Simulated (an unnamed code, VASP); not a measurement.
# Cross-check of Al2O3 (amorphous Al2O3) between VASP and the unnamed code

One calculation is typed for both programs; each brings its own data sets. How far apart do they land? Of the first pair: The structure shown is the start of the unnamed-code relaxation below; VASP solves that cell, so the two are compared at the walk's first step.

Method: plane waves, with VASP 6.6.1 beside it; revPBE, in the unnamed code.

### Step 1. Set-up

The cell holds 155 atoms: 62 Al and 93 O. Cell: a = 12.027 Å, b = 11.836 Å, c = 11.937 Å, α = 91.0°, β = 90.5°, γ = 89.2°. As first built, before any earlier steps moved the atoms or strained the cell (in the runner's words): 155 atoms (62 Al, 93 O) placed at random at 3 g/cm^3, melted at 5000 K for 10 ps at fixed volume with the Morse and Coulomb pair potential with partial charges (Pedone, Malavasi, Menziani, Cormack and Segre, J. Phys. Chem. B 110, 11780 (2006)). Quenched from 5000 K to 300 K at 20 K/ps and fixed volume, held 5 ps, then minimised at fixed cell.

### Step 2. The unnamed code: relaxation, revPBE

The unnamed code runs on its default PAW (the set named soft_2) files.

The two programs are compared at the cell with which this relaxation starts, whose forces are those of its first step.

File input.yaml:

```yaml
crystal:
  lattice:
    - [12.02669, 0.082, -0.05346]
    - [0.082, 11.83565, -0.1035]
    - [-0.05346, -0.1035, 11.93646]
  atoms:
    - { symbol: Al, position: [0.59463, 0.04543, 0.40154] }
    - { symbol: Al, position: [0.36982, 0.99441, 0.24455] }
    - { symbol: Al, position: [0.98504, 0.89032, 0.69717] }
    - { symbol: Al, position: [0.05079, 0.66628, 0.56601] }
    - { symbol: Al, position: [0.35177, 0.23589, 0.17186] }
    - { symbol: Al, position: [0.28283, 0.59802, 0.30267] }
    - { symbol: Al, position: [0.24738, 0.89686, 0.69384] }
    - { symbol: Al, position: [0.10273, 0.60376, 0.09581] }
    - { symbol: Al, position: [0.56794, 0.29343, 0.16577] }
    - { symbol: Al, position: [0.78072, 0.87542, 0.3528] }
    - { symbol: Al, position: [0.46328, 0.6747, 0.96205] }
    - { symbol: Al, position: [0.00594, 0.93444, 0.33497] }
    - { symbol: Al, position: [0.83692, 0.12029, 0.75258] }
    - { symbol: Al, position: [0.21845, 0.85594, 0.33733] }
    - { symbol: Al, position: [0.8081, 0.48252, 0.84897] }
    - { symbol: Al, position: [0.22372, 0.64285, 0.70738] }
    - { symbol: Al, position: [0.98925, 0.6828, 0.32459] }
    - { symbol: Al, position: [0.22775, 0.10632, 0.38887] }
    - { symbol: Al, position: [0.29041, 0.44849, 0.4889] }
    - { symbol: Al, position: [0.86208, 0.52499, 0.19491] }
    - { symbol: Al, position: [0.92853, 0.05383, 0.10239] }
    - { symbol: Al, position: [0.63639, 0.1732, 0.58762] }
    - { symbol: Al, position: [0.69269, 0.97469, 0.9429] }
    - { symbol: Al, position: [0.4847, 0.58947, 0.71759] }
    - { symbol: Al, position: [0.10282, 0.11727, 0.73695] }
    - { symbol: Al, position: [0.73981, 0.36384, 0.62711] }
    - { symbol: Al, position: [0.58088, 0.82411, 0.52973] }
    - { symbol: Al, position: [0.08067, 0.53399, 0.8798] }
    - { symbol: Al, position: [0.89022, 0.71264, 0.8769] }
    - { symbol: Al, position: [0.40737, 0.48343, 0.11635] }
[... 119 atom lines left out ...]
    - { symbol: O, position: [0.2615, 0.88408, 0.20153] }
    - { symbol: O, position: [0.19535, 0.12429, 0.84961] }
    - { symbol: O, position: [0.28012, 0.34431, 0.91166] }
    - { symbol: O, position: [0.14797, 0.24201, 0.41221] }
    - { symbol: O, position: [0.98369, 0.82378, 0.8331] }
    - { symbol: O, position: [0.28711, 0.85484, 0.55965] }
kpoints:
  mp_grid: { grid: [1, 1, 1] }
hamiltonian:
  xc: revpbe
scf:
  occupations: { method: gaussian, width: 0.05 }
output:
  forces: true
  eigenvalues: true
  stress: true
relax:
  f_tol: 0.05
  max_steps: 70
```

The run is started by

```bash
dft run input.yaml --threads 4 --pin off --max-ram 8192MiB --backend cpu --events-out ev --progress --plain --runs-dir out
```

Numbers of over 12 decimals in the logs are rounded to 6 here.

Output:

```text
Warning: output.stress: scf.convergence.dr2_threshold = 1e-7 eV (the SCF's general default) is looser than the 1.08e-8 eV advised for a printed stress (1e-10 eV for each atom of the cell: 155, of which 108 are counted). What an SCF threshold leaves in a stress goes as its square root, and in the free energy as the threshold itself, and one threshold admits the most on a small cell: [figures from the program's tests c [...]
Engine: dft, x86_64-unknown-linux-gnu
Pseudopotentials: kind: paw
Pseudopotential: Al, paw, valence charge 3, recommended cutoff 420 eV (normal), Al.paw
Pseudopotential: O, paw, valence charge 6, recommended cutoff 420 eV (normal), O.paw
Functional definition: revPBE
  parameter kappa = 1.245
  parameter beta = 0.066725
  exchange = pbe_x(kappa = kappa, mu = beta*pi^2/3)
  correlation = pbe_c(beta = beta)
Crystal: 155 atoms, lattice volume = 1698.838 Å³
Basis set: ecut = 420 eV, 33199 PW (Γ), exchange–correlation on 162×160×160 points (8 copies of the dense FFT grid, shifted against one another)
Bands: 527, of which v1, the nominal top of the filled ones, is band 372 counted from 1 (371 counted from 0)
Symmetry: 1 space group operations
Space group: P1 (ITA 1), of the structure as read, at distance tolerance 1.2e-4 Å
k-points: 1
Non-local potential: Al, projectors of the file, l = 0: 2, l = 1: 2, l = 2: 1
Non-local potential: O, projectors of the file, l = 0: 2, l = 1: 2, l = 2: 1
PAW form: soft (Blöchl's): semilocal exchange-correlation on the pseudo side does not see the compensation charge
PAW frozen core: Al, regenerated for the run's functional, and the local potential with it (the file was generated under x = pbe(κ = 0.804, μ = 0.219515), c = pbe(β = 0.066725))
PAW frozen core: O, regenerated for the run's functional, and the local potential with it (the file was generated under x = pbe(κ = 0.804, μ = 0.219515), c = pbe(β = 0.066725))
PAW one-centre angular grid: Al, 110 points (default); XC on 64 Gauss nodes
PAW one-centre angular grid: O, 110 points (default); XC on 64 Gauss nodes
Initial density: superposition of atomic densities (neutral atoms: chi_scale 0, normalization atom), corrected by the library's trained network
Initial wavefunctions: pseudopotential atomic-orbital guess
Functional: x = revpbe(κ = 1.245, μ = 0.219515), c = pbe(β = 0.066725)
SCF iter   1: F=—  HF=-86551.874528 eV  |F-HF|=—  |Δ(HF+E_count)|=         —  Δρ=4.23e-3  dr2=4.15e-1  ethr=1.77e-3  ⟨swp⟩=6.0  Hψ=2376  notcnv=0  defer=65
preconditioner: auto → Resta (q_TF=auto, 2.378 Å⁻¹)  ε∞=3.3  [insulator: Δε(μ)=3.852 eV  Ē_g=16.037 eV  σ=0.050 eV  W_gap=1.00  n_scr=384 (ndim 8)  ℏωp=24.6 eV  f_vac=0.040  D(μ)=0.00/eV (n_scr^D=0)  ε∞_Penn≈3.3]
SCF iter   2: F=—  HF=-86551.802278 eV  |F-HF|=—  |Δ(HF+E_count)|=   7.22e-2  Δρ=2.05e-3  dr2=6.40e-2  ethr=5.58e-5  ⟨swp⟩=2.0  Hψ=829  notcnv=0  defer=148
SCF iter   3: F=—  HF=-86551.804254 eV  |F-HF|=—  |Δ(HF+E_count)|=   1.98e-3  Δρ=8.27e-4  dr2=1.89e-2  ethr=8.61e-6  ⟨swp⟩=2.0  Hψ=597  notcnv=0  defer=148
SCF iter   4: F=—  HF=-86551.808153 eV  |F-HF|=—  |Δ(HF+E_count)|=   3.90e-3  Δρ=2.57e-4  dr2=1.14e-3  ethr=2.54e-6  ⟨swp⟩=2.0  Hψ=666  notcnv=0  defer=148
SCF iter   5: F=—  HF=-86551.808867 eV  |F-HF|=—  |Δ(HF+E_count)|=   7.14e-4  Δρ=1.87e-4  dr2=4.83e-4  ethr=1.53e-7  ⟨swp⟩=2.0  Hψ=825  notcnv=0  defer=148
SCF iter   6: F=—  HF=-86551.808974 eV  |F-HF|=—  |Δ(HF+E_count)|=   1.07e-4  Δρ=3.03e-5  dr2=1.97e-5  ethr=6.50e-8  ⟨swp⟩=2.0  Hψ=671  notcnv=0  defer=148
SCF iter   7: F=-86551.809014 eV  HF=-86551.809015 eV  |F-HF|=1.08e-6  |Δ(HF+E_count)|=   4.11e-5  Δρ=2.24e-5  dr2=6.72e-6  ethr=2.65e-9  ⟨swp⟩=14.0  Hψ=2826  notcnv=0
SCF 1 converged in 7 iterations: F = -86551.809014 eV  dr2 = 6.72e-6
  greatest PAW one-centre occupation: 0.867 electrons in one spin orbital (limit 2), on the O atom at site 121 (counted from 0), in its partial waves of l = 0
[...]
- { symbol: Al, position: [0.636651, 0.513904, 0.048879] }
    - { symbol: Al, position: [0.029653, 0.264277, 0.502887] }
    - { symbol: Al, position: [0.122800, 0.361028, 0.324087] }
    - { symbol: Al, position: [0.168554, 0.078485, 0.993859] }
    - { symbol: Al, position: [0.643015, 0.790345, 0.800711] }
    - { symbol: Al, position: [0.483103, 0.310137, 0.414286] }
    - { symbol: Al, position: [0.789545, 0.271061, 0.170189] }
    - { symbol: Al, position: [0.702130, 0.249975, 0.915818] }
    - { symbol: Al, position: [0.293115, 0.870732, 0.067448] }
    - { symbol: Al, position: [0.905685, 0.467783, 0.462474] }
    - { symbol: Al, position: [0.277782, 0.254299, 0.599325] }
    - { symbol: Al, position: [0.972461, 0.297445, 0.868373] }
    - { symbol: Al, position: [0.853489, 0.046595, 0.525272] }
    - { symbol: Al, position: [0.854469, 0.849754, 0.110801] }
    - { symbol: O, position: [0.548173, 0.427256, 0.116868] }
    - { symbol: O, position: [0.949111, 0.148174, 0.510202] }
    - { symbol: O, position: [0.175746, 0.923383, 0.978741] }
    - { symbol: O, position: [0.357844, 0.250414, 0.729614] }
    - { symbol: O, position: [0.214141, 0.475506, 0.356496] }
    - { symbol: O, position: [0.454702, 0.298582, 0.270189] }
    - { symbol: O, position: [0.599975, 0.942252, 0.817584] }
    - { symbol: O, position: [0.374291, 0.968981, 0.695542] }
    - { symbol: O, position: [0.120618, 0.314988, 0.185498] }
    - { symbol: O, position: [0.891058, 0.167506, 0.186846] }
    - { symbol: O, position: [0.064812, 0.588195, 0.698138] }
    - { symbol: O, position: [0.471976, 0.206394, 0.087032] }
    - { symbol: O, position: [0.307318, 0.381789, 0.130849] }
    - { symbol: O, position: [0.869948, 0.994016, 0.672229] }
    - { symbol: O, position: [0.406687, 0.539430, 0.978238] }
    - { symbol: O, position: [0.378158, 0.991222, 0.085657] }
    - { symbol: O, position: [0.291512, 0.730111, 0.372666] }
    - { symbol: O, position: [0.445889, 0.457571, 0.759665] }
    - { symbol: O, position: [0.333562, 0.965591, 0.383849] }
    - { symbol: O, position: [0.129779, 0.226883, 0.634386] }
    - { symbol: O, position: [0.928178, 0.562460, 0.883933] }
    - { symbol: O, position: [0.774819, 0.485534, 0.705964] }
    - { symbol: O, position: [0.088434, 0.686377, 0.963316] }
    - { symbol: O, position: [0.721063, 0.820960, 0.165971] }
[...]
- { symbol: O, position: [0.605697, 0.006712, 0.053750] }
    - { symbol: O, position: [0.295125, 0.133598, 0.260175] }
    - { symbol: O, position: [0.254412, 0.888782, 0.206125] }
    - { symbol: O, position: [0.188787, 0.121618, 0.848826] }
    - { symbol: O, position: [0.278433, 0.346333, 0.910725] }
    - { symbol: O, position: [0.156972, 0.245608, 0.415842] }
    - { symbol: O, position: [0.980189, 0.831410, 0.833394] }
    - { symbol: O, position: [0.278653, 0.857811, 0.549774] }
```

It took 92 s on 4 threads of AMD EPYC 9R45 (Zen 5), shared host; peak memory 2.6 GiB.

In the SCF lines HF is the Harris–Foulkes energy and dr2 the Hartree energy of the density residual, in eV; the loop may stop once dr2 is under the threshold and the program's other checks hold. Hψ counts applications of the Hamiltonian.

### Step 3. VASP: single point, revPBE, start cell, pair 1

The same cell, functional, mesh and smearing now go to VASP, with its own data sets.

Lines of VASP's logs that name or quote its potential files are left out.

File INCAR:

```
SYSTEM = Al2O3
PREC = Accurate
ENCUT = 520
EDIFF = 1E-06
NELM = 120
ISMEAR = 0
SIGMA = 0.05
LREAL = Auto
ALGO = Normal
GGA = RE
NBANDS = 480
LORBIT = 11
LWAVE = .FALSE.
LCHARG = .FALSE.
ISIF = 2
LASPH = .TRUE.
GGA_COMPAT = .FALSE.
EFERMI = MIDGAP
```

File POSCAR:

```
Al2O3
1.0
   12.0266900000      0.0820000000     -0.0534600000
    0.0820000000     11.8356500000     -0.1035000000
   -0.0534600000     -0.1035000000     11.9364600000
Al O
62 93
Direct
    0.5946308699      0.0454305319      0.4015420842
    0.3698218031      0.9944097539      0.2445525795
    0.9850394864      0.8903172673      0.6971671708
    0.0507890611      0.6662766724      0.5660115997
    0.3517713131      0.2358926160      0.1718617228
    0.2828328722      0.5980182000      0.3026705681
    0.2473789489      0.8968605011      0.6938363586
    0.1027310005      0.6037600653      0.0958140995
    0.5679369176      0.2934259276      0.1657720540
    0.7807198704      0.8754225942      0.3527966853
    0.4632784346      0.6746975092      0.9620522380
    0.0059437358      0.9344380580      0.3349679965
    0.8369193222      0.1202861029      0.7525758323
    0.2184513617      0.8559395562      0.3373335272
    0.8080959703      0.4825172183      0.8489737613
    0.2237192951      0.6428517819      0.7073785019
    0.9892466683      0.6827995786      0.3245899440
    0.2277493575      0.1063205669      0.3888740598
    0.2904091097      0.4484914373      0.4889007407
    0.8620801534      0.5249886999      0.1949089710
    0.9285314216      0.0538338079      0.1023930955
    0.6363938845      0.1732000155      0.5876237862
    0.6926912525      0.9746899977      0.9429019734
    0.4846991344      0.5894670391      0.7175931436
    0.1028197445      0.1172679791      0.7369466307
    0.7398121062      0.3638365098      0.6271128487
    0.5808782332      0.8241115155      0.5297340495
    0.0806661412      0.5339921787      0.8797985837
    0.8902235303      0.7126402472      0.8768973059
    0.4073671668      0.4834325254      0.1163505022
[... 119 atom lines left out ...]
    0.2615000197      0.8840761248      0.2015322524
    0.1953512148      0.1242868442      0.8496076026
    0.2801189952      0.3443061603      0.9116614850
    0.1479702368      0.2420087141      0.4122125313
    0.9836860809      0.8237792985      0.8330986754
    0.2871132447      0.8548394351      0.5596487531
```

File KPOINTS:

```
Automatic mesh
0
Gamma
1 1 1
0 0 0
```

Potentials, in the order of the species: Al and O (PBE family, release 64).

The run is started by

```bash
export OMP_NUM_THREADS=3
mpirun -np 1 vasp_gam
```

Output:

```text
[banner, memory and clock lines left out]
running    1 mpi-ranks, on    1 nodes
[...]
Offloading initialized ...    1 GPUs detected
[...]
|                                                                             |
|               ----> ADVICE to this user running VASP <----                  |
|                                                                             |
|     You enforced a specific xc type in the INCAR file but a different       |
|     [... a line on the potential file left out ...]
|     I HOPE YOU KNOW WHAT YOU ARE DOING!                                     |
|                                                                             |

 LDA part: xc-table for (Slater+PW92), standard interpolation
 POSCAR, INCAR and KPOINTS ok, starting setup
[...]
entering main loop
       N       E                     dE             d eps       ncg     rms          rms(c)
DAV:   1     0.649134265067E+04    0.64913E+04   -0.43832E+05   968   0.153E+03
DAV:   2    -0.686447054467E+03   -0.71778E+04   -0.69235E+04  1176   0.366E+02
DAV:   3    -0.124847969312E+04   -0.56203E+03   -0.55814E+03  1128   0.108E+02
DAV:   4    -0.125860365471E+04   -0.10124E+02   -0.10088E+02  1128   0.159E+01
[...]
DAV:  17    -0.109093864225E+04    0.36203E-05   -0.66028E-05  1128   0.169E-02    0.173E-02
DAV:  18    -0.109093863875E+04    0.35021E-05   -0.12163E-05  1120   0.807E-03    0.963E-03
DAV:  19    -0.109093863890E+04   -0.15792E-06   -0.56981E-06  1064   0.420E-03
   1 F= -.10909386E+04 E0= -.10909386E+04  d E =0.000000E+00
```

From OUTCAR (step 3):

```text
  FREE ENERGIE OF THE ION-ELECTRON SYSTEM (eV)
  ---------------------------------------------------
  free  energy   TOTEN  =     -1090.9386389044 eV

  energy  without entropy=    -1090.9386389044  energy(sigma->0) =    -1090.93863890
```

The run ends at a pressure of 11.14 GPa, with forces up to 0.66 eV/Å.

### Step 4. Differences

Known differences besides the potentials themselves: the cutoff is 420 eV in the unnamed code and 520 eV in VASP (PREC = Accurate, projectors in real space); the unnamed code makes its cores anew for this functional, VASP keeps those of its PBE data sets. Total energies have different zeros and are not compared.

Forces on 10 of the 155 atoms, those with the largest forces and the largest differences (eV/Å; atoms numbered as in POSCAR):

```
atom         unnamed x, y, z            VASP x, y, z
Al37   0.093, -0.271, -0.077   0.077, -0.302, -0.066
Al49   -0.170, -0.260, 0.217   -0.193, -0.249, 0.246
Al51     0.320, 0.030, 0.008    0.355, 0.022, -0.008
 O73    -0.377, 0.286, 0.464    -0.369, 0.282, 0.450
 O86    -0.361, 0.002, 0.540    -0.379, 0.015, 0.544
 O94   -0.198, 0.244, -0.534   -0.214, 0.254, -0.542
 O99    -0.542, 0.346, 0.026    -0.528, 0.363, 0.020
O100    0.329, 0.565, -0.185    0.310, 0.558, -0.187
O133  -0.453, -0.256, -0.406  -0.455, -0.247, -0.404
O147   -0.394, 0.400, -0.324   -0.395, 0.390, -0.302
```

The forces differ by 10.0 meV/Å r.m.s., which is 5.0 % of the r.m.s. force of 0.199 eV/Å (both taken over all components).

### Step 5. The unnamed code: relaxation, revPBE

This run makes the geometry at which the two programs are then compared.

The structure compared here is the end of the unnamed-code relaxation.

This is the run of step 2 again, met here at its other cell.

### Step 6. VASP: single point, revPBE, relaxed atoms in a fixed cell, pair 2

The same cell, functional, mesh and smearing now go to VASP, with its own data sets.

INCAR, as its differences from that of step 3:

```diff
@@ -2,3 +2,3 @@
 PREC = Accurate
-ENCUT = 520
+ENCUT = 600
 EDIFF = 1E-06
```

File POSCAR:

```
Al2O3
1.0
   12.0266900000      0.0820000000     -0.0534600000
    0.0820000000     11.8356500000     -0.1035000000
   -0.0534600000     -0.1035000000     11.9364600000
Al O
62 93
Direct
    0.5976200000      0.0507500000      0.3966500000
    0.3722900000      0.9941000000      0.2419700000
    0.9803400000      0.8911800000      0.6933500000
    0.0505300000      0.6643700000      0.5651800000
    0.3476300000      0.2372200000      0.1698900000
    0.2820700000      0.6033300000      0.2967600000
    0.2423200000      0.9006500000      0.6869100000
    0.1026100000      0.6066300000      0.0923300000
    0.5672400000      0.2864800000      0.1678400000
    0.7849400000      0.8735200000      0.3429000000
    0.4609900000      0.6792900000      0.9603000000
    0.0108700000      0.9283500000      0.3459000000
    0.8327100000      0.1179800000      0.7529200000
    0.2230900000      0.8610600000      0.3489600000
    0.8048400000      0.4862700000      0.8498700000
    0.2253600000      0.6448500000      0.7068800000
    0.9974300000      0.6766600000      0.3222900000
    0.2313200000      0.1091900000      0.3927100000
    0.2850700000      0.4579600000      0.4897500000
    0.8672700000      0.5114000000      0.1886600000
    0.9290500000      0.0427700000      0.1174000000
    0.6333200000      0.1762600000      0.5852500000
    0.6984900000      0.9721400000      0.9417300000
    0.4886700000      0.5931700000      0.7137500000
    0.0975800000      0.1230700000      0.7301600000
    0.7374000000      0.3645000000      0.6288800000
    0.5878300000      0.8276500000      0.5258900000
    0.0816200000      0.5371800000      0.8767000000
    0.8961600000      0.7116800000      0.8775300000
    0.4084000000      0.4822300000      0.1167000000
[... 119 atom lines left out ...]
    0.2544100000      0.8887800000      0.2061300000
    0.1887900000      0.1216200000      0.8488300000
    0.2784300000      0.3463300000      0.9107300000
    0.1569700000      0.2456100000      0.4158400000
    0.9801900000      0.8314100000      0.8333900000
    0.2786500000      0.8578100000      0.5497700000
```

KPOINTS is that of step 3.

Output:

```text
[banner, memory and clock lines left out]
running    1 mpi-ranks, on    1 nodes
[...]
Offloading initialized ...    1 GPUs detected
[...]
[... a notice as in an earlier step ...]

 LDA part: xc-table for (Slater+PW92), standard interpolation
 POSCAR, INCAR and KPOINTS ok, starting setup
[...]
entering main loop
       N       E                     dE             d eps       ncg     rms          rms(c)
DAV:   1     0.695095453231E+04    0.69510E+04   -0.47255E+05   968   0.172E+03
DAV:   2    -0.637299281495E+03   -0.75883E+04   -0.73306E+04  1200   0.384E+02
DAV:   3    -0.124353202659E+04   -0.60623E+03   -0.60185E+03  1136   0.113E+02
DAV:   4    -0.125479283614E+04   -0.11261E+02   -0.11219E+02  1128   0.169E+01
[...]
DAV:  18    -0.109269637941E+04   -0.49042E-06   -0.34326E-05  1128   0.103E-02    0.122E-02
DAV:  19    -0.109269637883E+04    0.58128E-06   -0.10574E-05  1080   0.618E-03    0.808E-03
DAV:  20    -0.109269637911E+04   -0.28057E-06   -0.76026E-06  1064   0.613E-03
   1 F= -.10926964E+04 E0= -.10926964E+04  d E =0.000000E+00
```

OUTCAR, selected parts (step 6):

```text
  FREE ENERGIE OF THE ION-ELECTRON SYSTEM (eV)
  ---------------------------------------------------
  free  energy   TOTEN  =     -1092.6963791102 eV

  energy  without entropy=    -1092.6963791102  energy(sigma->0) =    -1092.69637911
```

The run ends at a pressure of 6.54 GPa, with forces up to 0.048 eV/Å.

### Step 7. Side by side

What differs besides the data sets and the points named for the pairs above, as far as they apply: the cutoff is 420 eV in the unnamed code and 600 eV in VASP (PREC = Accurate, projectors in real space). Total energies have different zeros and are not compared.

Compared:

```
              quantity  unnamed  VASP  difference
        pressure (GPa)    7.22   6.54       +0.67
gap on the k mesh (eV)   3.670  3.661      +0.009
```

The largest component of a force difference here is 31 meV/Å. A gap on the mesh is an upper bound, since the band edges may lie between its points.

### Step 8. Outcome

```yaml
r_m_s_force_difference_single_point_revpbe_start_cell_pair_1: 10.0 meV/Å
difference_in_gap_on_the_k_mesh_single_point_revpbe_relaxed_atoms_in_a_fixed_cell_pair_2: 0.0090 eV
r_m_s_force_difference_single_point_revpbe_relaxed_atoms_in_a_fixed_cell_pair_2: 10 meV/Å
difference_in_pressure_single_point_revpbe_relaxed_atoms_in_a_fixed_cell_pair_2: 0.67 GPa
```

The r.m.s. force difference is 10 meV/Å (single point, revPBE, relaxed atoms in a fixed cell, pair 2), within the 12 meV/Å picked in this series as the mark of a large difference. Such differences can come from data sets, numerical settings and the points named under the comparisons, not from the functional's error against experiment.

[Lines on the potential files, build, host, timing and source positions are cut from VASP's logs without a mark.]

[Logs are printed without paths, hosts, clocks, repeated set-up lines and the standing remarks that a program may print on its own settings, such as how far it seeks lower states.]

[Hosts, paths, dates, database ids (printed as entryN), source tags and the programs' standing remarks are cut or masked in the printed files.]

[VASP runs that did not converge can be left out without a line of their own.]
